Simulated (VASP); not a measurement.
# MnSe (F-43m) in VASP: density of states with PBEsol+U

Aim: the density of states of MnSe with PBEsol+U.

Program: VASP 6.6.1. These are calculated values, not measurements. Logs are shortened: lines on timing, memory, paths and dates and some standing lists are left out, and cuts for length are marked.

## Step 1: The structure

The structure is cubic, space group F-43m (No. 216). The conventional cell has a = 5.820 Å, b = 5.820 Å, c = 5.820 Å, α = 90.00°, β = 90.00°, γ = 90.00°. Around Se (site symmetry -43m) lie 4 Mn at 2.52 Å. Mn (site symmetry -43m) has 4 Se at 2.52 Å as nearest neighbours.

## Step 2: Density of states, PBEsol+U, non-collinear spin, typed start, spin-orbit coupling

POSCAR reads:

```
MnSe
1.0
    0.0000000000      2.9100000000      2.9100000000
    2.9100000000      0.0000000000      2.9100000000
    2.9100000000      2.9100000000      0.0000000000
Se Mn
1 1
Direct
    0.7500000000      0.7500000000      0.7500000000
    0.0000000000      0.0000000000      0.0000000000
```

INCAR.step1 reads:

```
SYSTEM = MnSe
PREC     = Accurate       ! precision mode
ENCUT    = 520            ! plane-wave cutoff, eV
EDIFF    = 1E-7           ! SCF threshold, eV
ISMEAR   = 1              ! smearing method
SIGMA    = 0.1            ! smearing width, eV
LREAL    = .False.        ! projectors in reciprocal space
LASPH    = .True.         ! aspherical terms in the spheres
NELM     = 150            ! most SCF steps
ALGO     = Normal         ! electronic algorithm
ISIF     = 2              ! what is computed and relaxed
LWAVE    = .False.        ! write WAVECAR
LCHARG   = .True.         ! write CHGCAR
MAGMOM   = 0 0 0 4 0 0    ! initial moments
LSORBIT  = .True.         ! spin-orbit coupling
GGA_COMPAT= .False.      
LORBMOM  = .True.       
LMAXMIX  = 4              ! l up to which the mixer works
LDAU     = .True.         ! DFT+U
LDAUTYPE = 2            
LDAUL    = -1 2           ! shell
LDAUU    = 0 3            ! U, eV
LDAUJ    = 0 0          
LDAUPRINT= 1            
GGA      = PS             ! functional
NBANDS   = 31             ! bands
```

KPOINTS.step1 reads:

```
regular mesh
0
Gamma
  6 6 6
  0 0 0
```

INCAR.step2 reads:

```
SYSTEM = MnSe
PREC     = Accurate       ! precision mode
ENCUT    = 520            ! plane-wave cutoff, eV
EDIFF    = 1E-7           ! SCF threshold, eV
ISMEAR   = -5             ! smearing method
SIGMA    = 0.1            ! smearing width, eV
LREAL    = .False.        ! projectors in reciprocal space
LASPH    = .True.         ! aspherical terms in the spheres
NELM     = 150            ! most SCF steps
ALGO     = Normal         ! electronic algorithm
ISIF     = 2              ! what is computed and relaxed
LWAVE    = .False.        ! write WAVECAR
LCHARG   = .False.        ! write CHGCAR
MAGMOM   = 0 0 0 4 0 0    ! initial moments
LORBIT   = 10             ! projections on sites
LSORBIT  = .True.         ! spin-orbit coupling
GGA_COMPAT= .False.      
LORBMOM  = .True.       
LMAXMIX  = 4              ! l up to which the mixer works
LDAU     = .True.         ! DFT+U
LDAUTYPE = 2            
LDAUL    = -1 2           ! shell
LDAUU    = 0 3            ! U, eV
LDAUJ    = 0 0          
LDAUPRINT= 1            
GGA      = PS             ! functional
NBANDS   = 31             ! bands
NEDOS    = 1001           ! points of the DOS
ICHARG   = 11             ! starting density
```

KPOINTS.step2 reads:

```
regular mesh
0
Gamma
  9 9 9
  0 0 0
```

Potentials or basis: VASP PAW PBE potentials, release 64 (Se, Mn_pv).

Launch:

```
$ cat potpaw_PBE.64/Se/POTCAR potpaw_PBE.64/Mn_pv/POTCAR > POTCAR
$ cp INCAR.step1 INCAR
$ cp KPOINTS.step1 KPOINTS
$ mpirun -np 1 vasp_ncl > vasp.out
$ cp INCAR.step2 INCAR
$ cp KPOINTS.step2 KPOINTS
$ mpirun -np 1 vasp_ncl > vasp.out
```

OUTCAR:

```text
SYSTEM = MnSe
   PREC = Accurate
   ENCUT = 520
   EDIFF = 1E-7
   ISMEAR = -5
   LREAL = .False.
   LASPH = .True.
   NELM = 150
   ISIF = 2
   LORBIT = 10
   LSORBIT = .True.
   GGA = PS
   ICHARG = 11

 ion  position               nearest neighbor table
   1  0.750  0.750  0.750-   2 2.52   2 2.52   2 2.52   2 2.52
   2  0.000  0.000  0.000-   1 2.52   1 2.52   1 2.52   1 2.52

  LATTYP: Found a face centered cubic cell.
 ALAT       =     5.8200000000

  Lattice vectors:

 A1 = (   0.0000000000,   2.9100000000,   2.9100000000)
 A2 = (   2.9100000000,   0.0000000000,   2.9100000000)
 A3 = (   2.9100000000,   2.9100000000,   0.0000000000)

Analysis of symmetry for initial positions (statically):
=====================================================================
 Subroutine PRICEL returns:
 Original cell was already a primitive cell.

 Routine SETGRP: Setting up the symmetry group for a
 face centered cubic supercell.

 Subroutine GETGRP returns: Found 24 space group operations
 (whereof 24 operations were pure point group operations)
 out of a pool of 48 trial point group operations.

The static configuration has the point symmetry T_d .

Analysis of symmetry for dynamics (positions and initial velocities):
=====================================================================
 Subroutine PRICEL returns:
 Original cell was already a primitive cell.

 Routine SETGRP: Setting up the symmetry group for a
 face centered cubic supercell.

 Subroutine GETGRP returns: Found 24 space group operations
 (whereof 24 operations were pure point group operations)
 out of a pool of 48 trial point group operations.

The dynamic configuration has the point symmetry T_d .

Analysis of structural, dynamic, and magnetic symmetry:
=====================================================================
 Subroutine PRICEL returns:
 Original cell was already a primitive cell.

 Routine SETGRP: Setting up the symmetry group for a
 face centered cubic supercell.

 Subroutine GETGRP returns: Found  4 space group operations
 (whereof  4 operations were pure point group operations)
 out of a pool of 48 trial point group operations.

The overall configuration has the point symmetry S_4 .

 Subroutine INISYM returns: Found  4 space group operations
 (whereof  4 operations are pure point group operations),
 and found     1 'primitive' translations

----------------------------------------------------------------------------------------

                                     Primitive cell

  volume of cell :      49.2843

  direct lattice vectors                    reciprocal lattice vectors
     0.000000000  2.910000000  2.910000000    -0.171821306  0.171821306  0.171821306
     2.910000000  0.000000000  2.910000000     0.171821306 -0.171821306  0.171821306
     2.910000000  2.910000000  0.000000000     0.171821306  0.171821306 -0.171821306

  length of vectors
     4.115361467  4.115361467  4.115361467     0.297603232  0.297603232  0.297603232

  position of ions in fractional coordinates (direct lattice)
     0.750000000  0.750000000  0.750000000
     0.000000000  0.000000000  0.000000000

  ion indices of the primitive-cell ions
   primitive index   ion index
                 1           1
                 2           2

----------------------------------------------------------------------------------------

 KPOINTS: regular mesh

Automatic generation of k-mesh.
 Grid dimensions read from file:
 generate k-points for:    9    9    9

 Generating k-lattice:

  Cartesian coordinates                     Fractional coordinates (reciprocal lattice)
    -0.019091256  0.019091256  0.019091256     0.111111111  0.000000000  0.000000000
     0.019091256 -0.019091256  0.019091256     0.000000000  0.111111111  0.000000000
[... 145 lines left out ...]
  o =  0.9335  v = -0.4999 -0.0042 -0.0000 -0.0000 -0.0000 -0.4999  0.0042  0.0000 -0.0000  0.0000      0.0000 -0.0000 -0.0051 -0.5000 -0.0029  0.0000  0.0000  0.0051 -0.5000  0.0029
  o =  0.9339  v = -0.0031  0.7052  0.0000 -0.0000  0.0000  0.0031  0.7052  0.0000  0.0000  0.0000      0.0000 -0.0000 -0.0444  0.0031 -0.0256 -0.0000 -0.0000 -0.0444 -0.0031 -0.0256
  o =  0.9341  v =  0.5000  0.0000 -0.0000 -0.0000  0.0000  0.5000 -0.0000  0.0000 -0.0000 -0.0000      0.0000  0.0000 -0.0050 -0.4999  0.0086 -0.0000 -0.0000  0.0050 -0.4999 -0.0086

 number of electron      19.0000012 magnetization       4.9987902      0.0000000      0.0000000

 Free energy of the ion-electron system (eV)
  ---------------------------------------------------
  ext. energy  EPLUGINS =         0.00000000
  ---------------------------------------------------
  free energy    TOTEN  =       -12.98153824 eV

  energy without entropy =      -12.98153824  energy(sigma->0) =      -12.98153824

 E-fermi :   3.7533     XC(G=0):  -9.2993

 val. band max:        3.7423788290   @ k =   0.0000   0.0000   0.0000
 cond. band min:       4.3059888920   @ k =   0.0000   0.0000   0.0000
 fundamental gap:      0.5636100631
 Fermi energy:         3.7532936674

 k-point     1 :       0.0000    0.0000    0.0000
  band No.  band energies     occupation
      1     -47.6519      1.00000
      2     -47.2479      1.00000
      3     -46.7536      1.00000
      4     -42.7663      1.00000
      5     -42.3662      1.00000
      6     -42.0188      1.00000
[... 805 lines left out ...]
     30      10.4950      0.00000
     31      11.3509      0.00000

 [... further k-points ...]
[... 5 lines left out ...]
  --------------------------------------------------------------------------------------
  -------------------------------------------------------------------------------------
  Total        0.9556857      0.9559693      0.9559693      0.0000000     -0.0000000      0.0000000
  in kB       31.0682442     31.0774649     31.0774649      0.0000000     -0.0000007      0.0000000
  external PRESSURE =      31.0743913 kB  Pullay stress =       0.0000000 kB

 VOLUME and BASIS-vectors are now :
 -----------------------------------------------------------------------------
  energy-cutoff  :      520.00
  volume of cell :       49.28
      direct lattice vectors                 reciprocal lattice vectors
     0.000000000  2.910000000  2.910000000    -0.171821306  0.171821306  0.171821306
     2.910000000  0.000000000  2.910000000     0.171821306 -0.171821306  0.171821306
     2.910000000  2.910000000  0.000000000     0.171821306  0.171821306 -0.171821306

 POSITION                                       TOTAL-FORCE (eV/Angst)
 -----------------------------------------------------------------------------------
      4.36500      4.36500      4.36500         0.000000      0.000000     -0.000000
      0.00000      0.00000      0.00000        -0.000000      0.000000      0.000000
 -----------------------------------------------------------------------------------
    total drift:                               -0.000000     -0.000000     -0.000000

  FREE ENERGIE OF THE ION-ELECTRON SYSTEM (eV)
  ---------------------------------------------------
  free  energy   TOTEN  =       -12.9815382372 eV

  energy  without entropy=      -12.9815382372  energy(sigma->0) =      -12.98153824

 orbital moment (x)

 # of ion     p       d       tot
 ----------------------------------------
  1        -0.000  -0.000  -0.001
  2        -0.001   0.006   0.005
 ----------------------------------------
           -0.001   0.005   0.004

 orbital moment (y)

 # of ion     p       d       tot
 ----------------------------------------
  1         0.000  -0.000   0.000
  2         0.000   0.000   0.000
 ----------------------------------------
            0.000   0.000   0.000

 orbital moment (z)

 # of ion     p       d       tot
 ----------------------------------------
  1         0.000   0.000   0.000
  2         0.000  -0.000  -0.000
 ----------------------------------------
            0.000  -0.000  -0.000

 Spin-Orbit-Coupling matrix elements

 Ion:    1  E_soc:     -0.0360095
 l=   1
     0.0000000    -0.0060732    -0.0059612
    -0.0060732     0.0000000    -0.0059612
    -0.0059612    -0.0059612     0.0000000
 l=   2
     0.0000000    -0.0000003     0.0000000    -0.0000021    -0.0000018
    -0.0000003     0.0000000    -0.0000021    -0.0000003    -0.0000007
     0.0000000    -0.0000021     0.0000000    -0.0000013     0.0000000
    -0.0000021    -0.0000003    -0.0000013     0.0000000    -0.0000005
    -0.0000018    -0.0000007     0.0000000    -0.0000005     0.0000000
 l=   3
     0.0000000     0.0000000     0.0000000     0.0000000     0.0000000     0.0000000     0.0000000
     0.0000000     0.0000000     0.0000000     0.0000000     0.0000000     0.0000000     0.0000000
     0.0000000     0.0000000     0.0000000     0.0000000     0.0000000     0.0000000     0.0000000
     0.0000000     0.0000000     0.0000000     0.0000000     0.0000000     0.0000000     0.0000000
     0.0000000     0.0000000     0.0000000     0.0000000     0.0000000     0.0000000     0.0000000
     0.0000000     0.0000000     0.0000000     0.0000000     0.0000000     0.0000000     0.0000000
     0.0000000     0.0000000     0.0000000     0.0000000     0.0000000     0.0000000     0.0000000

 Ion:    2  E_soc:     -0.0272000
 l=   1
     0.0000000    -0.0036672    -0.0036630
    -0.0036672     0.0000000    -0.0036630
    -0.0036630    -0.0036630     0.0000000
 l=   2
     0.0000000    -0.0001834     0.0000000    -0.0000615    -0.0010223
    -0.0001834     0.0000000    -0.0001005    -0.0001834    -0.0000335
     0.0000000    -0.0001005     0.0000000    -0.0007667     0.0000000
    -0.0000615    -0.0001834    -0.0007667     0.0000000    -0.0002556
    -0.0010223    -0.0000335     0.0000000    -0.0002556     0.0000000
 l=   3
     0.0000000     0.0000000     0.0000000     0.0000000     0.0000000     0.0000000     0.0000000
     0.0000000     0.0000000     0.0000000     0.0000000     0.0000000     0.0000000     0.0000000
     0.0000000     0.0000000     0.0000000     0.0000000     0.0000000     0.0000000     0.0000000
     0.0000000     0.0000000     0.0000000     0.0000000     0.0000000     0.0000000     0.0000000
     0.0000000     0.0000000     0.0000000     0.0000000     0.0000000     0.0000000     0.0000000
     0.0000000     0.0000000     0.0000000     0.0000000     0.0000000     0.0000000     0.0000000
     0.0000000     0.0000000     0.0000000     0.0000000     0.0000000     0.0000000     0.0000000

 total charge

# of ion       s       p       d       tot
------------------------------------------
    1        1.433   2.486   0.026   3.944
    2        0.276   6.217   4.874  11.368
--------------------------------------------------
tot          1.709   8.703   4.900  15.312

 magnetization (x)

# of ion       s       p       d       tot
------------------------------------------
    1        0.007   0.018   0.018   0.043
    2        0.052   0.064   4.410   4.526
--------------------------------------------------
tot          0.059   0.082   4.428   4.569

 magnetization (y)

# of ion       s       p       d       tot
------------------------------------------
    1        0.000   0.000   0.000   0.000
    2        0.000   0.000   0.000   0.000
--------------------------------------------------
tot          0.000   0.000   0.000   0.000

 magnetization (z)

# of ion       s       p       d       tot
------------------------------------------
    1        0.000   0.000   0.000   0.000
    2        0.000   0.000   0.000   0.000
--------------------------------------------------
tot          0.000   0.000   0.000   0.000
```

Run time: 13 min. Hardware: 1 thread of Intel Xeon Platinum 8259CL at 2.50GHz (Skylake/Cascade Lake), shared host; peak memory 0.58 GiB.

What came out:

```yaml
Net_moment: 5.00 μB per cell
Valence_electrons_inside_the_program's_atomic_spheres: Se 3.94; Mn 11.37
```

Moments on the atoms (μB; x, y, z):
```
Se  0.04 0.00 0.00
Mn  4.53 0.00 0.00
```

Caveat: the PAW data sets were made with another functional, which shifts forces and pressure a little; a cell with one magnetic atom can't hold antiferromagnetic order, which such compounds often take.
